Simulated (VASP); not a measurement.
A run of VASP 6.6.1:

INCAR

```
SYSTEM = Mg7Si8O24
PREC = Accurate
ENCUT = 520
EDIFF = 1E-6
ISMEAR = -1
SIGMA = 0.05
LREAL = Auto
LASPH = .TRUE.
NELM = 60
ALGO = Normal
ISIF = 2
LWAVE = .FALSE.
LCHARG = .FALSE.
GGA = PE
NBANDS = 120
```

The input KPOINTS:

```
regular mesh
0
G
  1 1 1
  0 0 0
```

POSCAR

```
Mg7Si8O24
1.0
   -4.7797200000     -2.7595730000      4.5189400000
    4.7797200000     -2.7595730000      4.5189400000
    0.0000000000      5.5191450000      4.5189400000
Mg Si O
7 8 24
Direct
    0.3662248965      0.3562243107      0.3631814939
    0.6417360573      0.6429913610      0.6310758453
    0.8443671970      0.9048937551      0.3308507556
    0.1364649532      0.1151875562      0.6463235647
    0.8306490073      0.3563534418      0.8630358342
    0.1423054875      0.6468538711      0.1418775660
    0.3490224513      0.8411642504      0.8750100037
    0.1665652031      0.1815660818      0.1617449250
    0.8405036571      0.8148954625      0.8437710397
    0.6662899953      0.6361836292      0.1681367399
    0.3402103272      0.3668018430      0.8362258458
    0.6374341690      0.1454179003      0.6628630763
    0.3531265884      0.8354770190      0.3313988711
    0.1606623284      0.6445818885      0.6514469541
    0.8606462561      0.3450721220      0.3421667454
    0.5652304842      0.3989864364      0.7641087487
    0.7694897308      0.5832445114      0.3970123798
    0.3994921849      0.7717524847      0.5842997723
    0.4360062140      0.6013506275      0.2568625994
    0.2481546596      0.4100260663      0.6257486912
    0.6243242410      0.2565621126      0.4459513561
    0.0653319218      0.8732871995      0.7772921321
    0.2723975550      0.0906923505      0.3786769690
    0.8981923105      0.2666490402      0.5851929494
    0.9222041088      0.1233079392      0.2478222295
    0.7130901136      0.9171815666      0.5971312063
    0.1174078352      0.7343895831      0.4215321679
    0.0991959407      0.3930416053      0.2775004899
    0.2801716242      0.5854823955      0.8784939443
    0.8892816987      0.7531649387      0.0677553126
    0.9070668183      0.6179076207      0.7616901327
    0.7597969435      0.4221411812      0.1281257399
    0.1239351439      0.2607004774      0.9110885972
    0.5769287677      0.8775112286      0.2276137597
    0.7568309860      0.0751174128      0.8609707371
    0.3682441346      0.2648280349      0.0542129018
    0.4065066124      0.1164896240      0.7300852384
    0.2255995414      0.9127109203      0.1059857670
    0.6031250407      0.7384467750      0.9297573012
```

Potentials or basis: VASP PAW PBE potentials, release 64 (Mg, Si, O).

The run is started by

```sh
$ cat potpaw_PBE.64/Mg/POTCAR potpaw_PBE.64/Si/POTCAR potpaw_PBE.64/O/POTCAR > POTCAR
$ mpirun -np 1 vasp_gam > vasp.out
```

Hardware: 1 thread of Intel(R) Xeon(R) Platinum 8259CL CPU @ 2.50GHz (Skylake/Cascade Lake), on a shared host.

Task: How long does it take, and how much memory?

Result: Run time: 4.4 min on 1 thread of Intel(R) Xeon(R) Platinum 8259CL CPU @ 2.50GHz (Skylake/Cascade Lake) (shared host), peak memory 0.37 GiB. Counts: scf iterations 24, k points 1.
